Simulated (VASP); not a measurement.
# LiTlICl: electronic free energy of the static lattice less the lowest against volume, fitted and tested on a withheld row

System: LiTlICl, 1 Tl, 1 I, 1 Cl and 1 Li in the cell, space group P4/mmm. It takes the structure of a Materials Project entry for NaLiICl (space group 123 there), with some of its atoms replaced by other elements, volume scaled by an estimate. From the study “A VASP study of LiTlICl (PBE + TS): structure first, properties next”.

Method: PBE with TS; plane waves and PAW (Tl_d, I, Cl, Li_sv); invented cell (VASP 6.6.1). Settings shared by all rows: PAW release PBE 64, 5×5×3 k-mesh, ENCUT 650 eV, ISMEAR 0, SIGMA 0.05 eV. Semilocal functionals usually underestimate gaps. All values are for a static lattice at zero temperature.

Each row is one run; the cell is scaled evenly and the fractional positions agree within 0.0002.

The table, with one value held back:

```tsv
volume (Å³/atom)	electronic free energy of the static lattice less the lowest (meV/atom)
27.791	?
28.382	3.587
28.973	0.646
29.565	0.000
30.156	1.359
30.747	4.455
31.338	9.057
```

**Question.** Fit the rows given and predict the electronic free energy of the static lattice less the lowest at volume = 27.791 Å³/atom.

**Law.** Energy against volume follows the Birch–Murnaghan form, which is a polynomial in the Eulerian strain: third order, a cubic in t = (V/29.565)^(−2/3) − 1. In symbols, E = c0 + c1 t + c2 t² + c3 t³, with electronic free energy of the static lattice less the lowest in meV/atom.

**Fit.** Least squares on 6 rows gives c0 = 0.001078, c1 = -30.3914, c2 = 5657.03 and c3 = 5532.04.

```tsv
volume (Å³/atom)	t	computed	fit	computed − fit
28.382	0.027598	3.587	3.5873	-0.0003
28.973	0.013576	0.646	0.6449	0.0011
29.565	0	0.000	0.0011	-0.0011
30.156	-0.013108	1.359	1.3591	-0.0001
30.747	-0.025796	4.455	4.4543	0.0007
31.338	-0.038083	9.057	9.0573	-0.0003
```

The slope vanishes at t = 0.002676, so the minimum lies at V = 29.565 × (1 + t)^(−3/2) = 29.45 Å³/atom. There B = V d²E/dV² = (4/9)(1 + t)² (d²E/dt²) / V = 27.7 GPa.

Shape and fractional positions are held, so this modulus can lie above that of a cell free to relax.

**Prediction.** At volume = 27.791 Å³/atom, t = 0.042115, so the law predicts 9.1683 meV/atom. The computed value is 9.167 meV/atom, 0.0013 below the prediction. The row lies beyond the fitted rows, so this is an extrapolation. The miss is 1.9 times the rms residual of the fit, 0.0007.

Wall times in the study that this comes from, which may hold more runs than are used here (VASP, SCF, PBE with dispersion, LiTlICl, 4 atoms, k-mesh 5×5×3, cutoff 650 eV): 5 runs, 17 to 18 s each, on 2 MPI ranks of Intel Xeon 6975P-C (Granite Rapids), shared host.

[Lines on the potential files, build, host, timing and source positions are cut from VASP's logs without a mark.]

[Logs are printed without paths, hosts, clocks, repeated set-up lines and the standing remarks that a program may print on its own settings, such as how far it seeks lower states.]

[Hosts, paths, dates, database ids (printed as entryN), source tags and the programs' standing remarks are cut or masked in the printed files.]

[A measured line is paired with the nearest computed mode of its activity, which favours agreement.]

[In band tables of VASP the shares of atoms and orbitals are scaled to a sum of 1 inside the atoms' spheres.]
